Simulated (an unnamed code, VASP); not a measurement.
# BaSrZr2O6 in two plane-wave programs

Aim: how closely do two programs agree when they are given the same cell, functional and k mesh? The cell is taken from a series of runs on this material, whose earlier steps may have relaxed, scaled, displaced or heated it; both programs get it as it stands.

Program: the unnamed code. Level of theory: plane waves, with VASP 6.6.1 beside it; HSE06. Results are calculated unless marked as measured.

## 1. The starting structure

The structure is orthorhombic, space group Cmmm (No. 65). The conventional cell has a = 8.096 Å, b = 8.467 Å, c = 4.228 Å, α = 90.00°, β = 90.00°, γ = 90.00°. Ba has 12 O at 2.76 to 3.18 Å nearest. Sr has 12 O at 2.69 to 3.25 Å nearest. Nearest to Zr lie 6 O at 2.05 to 2.15 Å. Nearest to O lie 2 Zr at 2.11 Å and 2 Sr at 2.93 Å and 2 Ba at 2.93 Å. O has 2 Zr at 2.15 Å and 2 Sr at 2.69 Å and 2 Ba at 3.18 Å nearest. Nearest to O lie 2 Zr at 2.05 Å and 2 Ba at 2.76 Å and 2 Sr at 3.25 Å. Farther neighbours and most contacts between anions are not listed.

As a file:

```xyz
10
Lattice="4.0481 -4.2335 0.0000 4.0481 4.2335 0.0000 0.0000 0.0000 4.2279" Properties=species:S:1:pos:R:3 pbc="T T T"
Ba    0.0000    0.0000    2.1140
Sr    4.0481    0.0000    2.1140
Zr    2.0240   -2.1167    0.0000
Zr    2.0240    2.1167    0.0000
O     2.0240   -2.1167    2.1140
O     2.0240    2.1167    2.1140
O     2.3798    0.0000    0.0000
O     5.7164    0.0000    0.0000
O     4.0481    2.4666    0.0000
O     4.0481   -2.4666    0.0000
```

## 2. VASP: single point, HSE06

With cell and atoms fixed, the geometry can't cause a difference; cores, projectors, grids and the points listed under the comparison can.

Lines of VASP's logs that name or quote its potential files are left out.

The run reads the wave functions of an earlier VASP run, which isn't shown here.

INCAR

```
SYSTEM = BaSrZr2O6
PREC = Accurate
ENCUT = 520
EDIFF = 1E-06
NELM = 100
ISMEAR = 0
SIGMA = 0.01
LREAL = .FALSE.
ALGO = Normal
LHFCALC = .TRUE.
AEXX = 0.25
GGA = PE
HFSCREEN = 0.208
LASPH = .TRUE.
NBANDS = 50
PRECFOCK = Fast
LORBIT = 11
LWAVE = .FALSE.
LCHARG = .FALSE.
KPAR = 2
NCORE = 4
ISIF = 2
```

POSCAR

```
BaSrZr2O6
1.0
    4.0480958112     -4.2334878000      0.0000000000
    4.0480958112      4.2334878000      0.0000000000
    0.0000000000      0.0000000000      4.2279077500
Ba Sr Zr O
1 1 2 6
Direct
    0.0000000000      0.0000000000      0.5000000000
    0.5000000000      0.5000000000      0.5000000000
    0.5000000000      0.0000000000      0.0000000000
    0.0000000000      0.5000000000      0.0000000000
    0.5000000000      0.0000000000      0.5000000000
    0.0000000000      0.5000000000      0.5000000000
    0.2939346664      0.2939346664      0.0000000000
    0.7060653336      0.7060653336      0.0000000000
    0.2086828432      0.7913171568      0.0000000000
    0.7913171568      0.2086828432      0.0000000000
```

KPOINTS

```
Automatic mesh
0
Gamma
2 2 4
0 0 0
```

PAW data sets: Ba_sv, Sr_sv, Zr_sv and O (PBE family, release 64).

The run is started by

```
$ mpirun -np 8 vasp_std
```

Numbers of over 12 decimals in the logs are rounded to 6 here.

Output:

```text
[banner, memory and clock lines left out]
running    8 mpi-ranks, on    1 nodes
 distrk:  each k-point on    4 cores,    2 groups
 distr:  one band on    4 cores,    1 groups

 POSCAR found type information on POSCAR BaSrZrO
 POSCAR found :  4 types and      10 ions
 LDA part: xc-table for (Slater+PW92), standard interpolation
 found WAVECAR, reading the header
 POSCAR, INCAR and KPOINTS ok, starting setup
 FFT: planning ... GRIDC
 FFT: planning ... GRID_SOFT
 FFT: planning ... GRID
 reading WAVECAR
 the WAVECAR file was read successfully
 initial charge from wavefunction
 entering main loop
       N       E                     dE             d eps       ncg     rms          rms(c)
DAV:   1    -0.991837404092E+02   -0.99184E+02   -0.22258E+00  1000   0.911E+00    0.431E+00
DAV:   2    -0.991612980862E+02    0.22442E-01   -0.17155E-01  1056   0.245E+00    0.278E+00
DAV:   3    -0.991454570863E+02    0.15841E-01   -0.55075E-02   974   0.122E+00    0.140E+00
DAV:   4    -0.991445434427E+02    0.91364E-03   -0.90173E-03  1264   0.415E-01    0.733E-01
DAV:   5    -0.991435796696E+02    0.96377E-03   -0.21525E-03  1134   0.222E-01    0.389E-01
DAV:   6    -0.991434321575E+02    0.14751E-03   -0.34546E-04  1158   0.964E-02    0.218E-01
DAV:   7    -0.991433643034E+02    0.67854E-04   -0.50134E-05  1166   0.416E-02    0.123E-01
DAV:   8    -0.991433490650E+02    0.15238E-04   -0.28123E-05  1148   0.264E-02    0.691E-02
DAV:   9    -0.991433458912E+02    0.31738E-05   -0.62135E-06  1110   0.149E-02    0.397E-02
DAV:  10    -0.991433454706E+02    0.42058E-06   -0.17052E-06   678   0.884E-03
   1 F= -.99143345E+02 E0= -.99143345E+02  d E =-.654723E-38
```

Parts of OUTCAR (step 2):

```text
ion  position               nearest neighbor table
   1  0.000  0.000  0.500-   9 2.76  10 2.76   9 2.76  10 2.76   5 2.93   6 2.93   6 2.93   5 2.93
                             7 3.18   8 3.18   7 3.18   8 3.18   3 3.61   4 3.61   4 3.61   3 3.61
   2  0.500  0.500  0.500-   7 2.69   8 2.69   7 2.69   8 2.69   5 2.93   6 2.93   5 2.93   6 2.93
                             9 3.25  10 3.25   9 3.25  10 3.25   3 3.61   4 3.61   3 3.61   3 3.61
   3  0.500  0.000  0.000-   9 2.05  10 2.05   5 2.11   5 2.11   8 2.15   7 2.15   1 3.61   1 3.61
                             2 3.61   2 3.61   2 3.61   2 3.61   1 3.61   1 3.61
   4  0.000  0.500  0.000-   9 2.05  10 2.05   6 2.11   6 2.11   8 2.15   7 2.15   1 3.61   1 3.61
                             2 3.61   2 3.61   1 3.61   1 3.61   2 3.61   2 3.61
   5  0.500  0.000  0.500-   3 2.11   3 2.11   1 2.93   2 2.93   2 2.93   1 2.93
   6  0.000  0.500  0.500-   4 2.11   4 2.11   1 2.93   2 2.93   1 2.93   2 2.93
   7  0.294  0.294  0.000-   3 2.15   4 2.15   2 2.69   2 2.69   1 3.18   1 3.18
   8  0.706  0.706  0.000-   3 2.15   4 2.15   2 2.69   2 2.69   1 3.18   1 3.18
   9  0.209  0.791  0.000-   3 2.05   4 2.05   1 2.76   1 2.76   2 3.25   2 3.25
  10  0.791  0.209  0.000-   3 2.05   4 2.05   1 2.76   1 2.76   2 3.25   2 3.25

  LATTYP: Found a base centered orthorhombic cell.
 ALAT       =     8.0961916224
 B/A-ratio  =     1.0457973322
 C/A-ratio  =     0.5222094470

 Subroutine GETGRP returns: Found  8 space group operations
 (whereof  8 operations were pure point group operations)

The static configuration has the point symmetry D_2h.

 Found      9 irreducible k-points:

   k-points           NKPTS =      9   k-points in BZ     NKDIM =     16   number of bands    NBANDS=     50

   dimension x,y,z NGX =    48 NGY =   48 NGZ =   32
   dimension x,y,z NGXF=    96 NGYF=   96 NGZF=   64

   ENCUT  =  520.0 eV  38.22 Ry    6.18 a.u.  10.89 10.89  7.86*2*pi/ulx,y,z

   NELECT =      80.0000    total number of electrons

 k-points in reciprocal lattice and weights: Automatic mesh
   0.00000000  0.00000000  0.00000000       0.062
   0.50000000  0.00000000  0.00000000       0.125
   0.50000000  0.50000000  0.00000000       0.062
   0.00000000  0.00000000  0.25000000       0.125
   0.50000000  0.00000000  0.25000000       0.250
   0.50000000  0.50000000  0.25000000       0.125
   0.00000000  0.00000000  0.50000000       0.062
   0.50000000  0.00000000  0.50000000       0.125
   0.50000000  0.50000000  0.50000000       0.062

  exchange ACFDT corr.  =         0.00000000  see jH, gK, PRB 81, 115126

 average (electrostatic) potential at core
       1 -29.8986       2 -31.0801       3 -73.6814       4 -73.6814       5 -63.1810
       6 -63.1810       7 -63.0543       8 -63.0543       9 -63.2003      10 -63.2003

 E-fermi :   2.7293

 k-point     1 :       0.0000    0.0000    0.0000
  band No.  band energies     occupation
    ...
     36       1.8418      2.00000
     37       2.1740      2.00000
     38       2.3083      2.00000
     39       2.3612      2.00000
     40       2.3723      2.00000
     41       7.2615      0.00000
     42       7.3566      0.00000
     43       7.7007      0.00000
     44       9.0055      0.00000
     45       9.2909      0.00000
    ...

 k-point     2 :       0.5000    0.0000    0.0000
  band No.  band energies     occupation
    ...
     36       1.6627      2.00000
     37       1.9028      2.00000
     38       1.9101      2.00000
     39       2.1019      2.00000
     40       2.2417      2.00000
     41       8.4666      0.00000
     42       8.5968      0.00000
     43       8.7250      0.00000
     44       8.9161      0.00000
     45       9.2139      0.00000
    ...

 k-point     3 :       0.5000    0.5000    0.0000
  band No.  band energies     occupation
    ...
     36       1.1553      2.00000
     37       2.0006      2.00000
     38       2.0213      2.00000
     39       2.0709      2.00000
     40       2.1296      2.00000
     41       7.7683      0.00000
     42       7.8990      0.00000
     43       9.6447      0.00000
     44       9.6923      0.00000
     45       9.9771      0.00000
    ...

  Total        3.5283652     -3.7006360     -2.1892050      0.0000000      0.0000000      0.0000000
  in kB       39.0103200    -40.9149815    -24.2042935      0.0000000      0.0000000      0.0000000
  external PRESSURE =      -8.7029850 kB  Pullay stress =       0.0000000 kB

  energy-cutoff  :      520.00
  volume of cell :      144.91
      direct lattice vectors                 reciprocal lattice vectors
     4.048095811 -4.233487800  0.000000000     0.123514863 -0.118105927  0.000000000
     4.048095811  4.233487800  0.000000000     0.123514863  0.118105927  0.000000000
     0.000000000  0.000000000  4.227907750     0.000000000  0.000000000  0.236523609

 POSITION                                       TOTAL-FORCE (eV/Angst)
 -----------------------------------------------------------------------------------
      0.00000      0.00000      2.11395         0.000000      0.000000      0.000000
      4.04810      0.00000      2.11395         0.000000      0.000000      0.000000
      2.02405     -2.11674      0.00000         0.000000      0.000000      0.000000
      2.02405      2.11674      0.00000         0.000000      0.000000      0.000000
      2.02405     -2.11674      2.11395         0.000000      0.000000      0.000000
      2.02405      2.11674      2.11395         0.000000     -0.000000      0.000000
      2.37975      0.00000      0.00000        -0.074531      0.000000     -0.000000
      5.71644      0.00000      0.00000         0.074531      0.000000      0.000000
      4.04810      2.46658      0.00000         0.000000     -0.139433      0.000000
      4.04810     -2.46658      0.00000         0.000000      0.139433      0.000000
 -----------------------------------------------------------------------------------
    total drift:                               -0.000000     -0.000001      0.000001

  FREE ENERGIE OF THE ION-ELECTRON SYSTEM (eV)
  ---------------------------------------------------
  free  energy   TOTEN  =       -99.1433454706 eV

  energy  without entropy=      -99.1433454706  energy(sigma->0) =      -99.14334547

 total charge
# of ion       s       p       d       tot
------------------------------------------
    1        2.001   5.648   0.260   7.909
    2        1.995   5.828   0.145   7.968
    3        2.193   6.089   1.308   9.590
    4        2.193   6.089   1.308   9.590
    5        1.562   3.513   0.000   5.075
    6        1.562   3.513   0.000   5.075
    7        1.560   3.504   0.000   5.064
    8        1.560   3.504   0.000   5.064
    9        1.570   3.545   0.000   5.115
   10        1.570   3.545   0.000   5.115
--------------------------------------------------
tot         17.766  44.777   3.021  65.563

[... 3 further parts left out ...]
```

The k-mesh is coarse for exact exchange; levels may shift by about 0.1 eV on a finer one. Harder data sets than Ba_sv exist (the GW ones), and pressures, volumes and forces can shift noticeably with them.

(Part 1 of 2 ends here.)

[Lines on the potential files, build, host, timing and source positions are cut from VASP's logs without a mark.]

[Logs are printed without paths, hosts, clocks, repeated set-up lines and the standing remarks that a program may print on its own settings, such as how far it seeks lower states.]

[Hosts, paths, dates, database ids (printed as entryN), source tags and the programs' standing remarks are cut or masked in the printed files.]

[VASP runs that did not converge can be left out without a line of their own.]
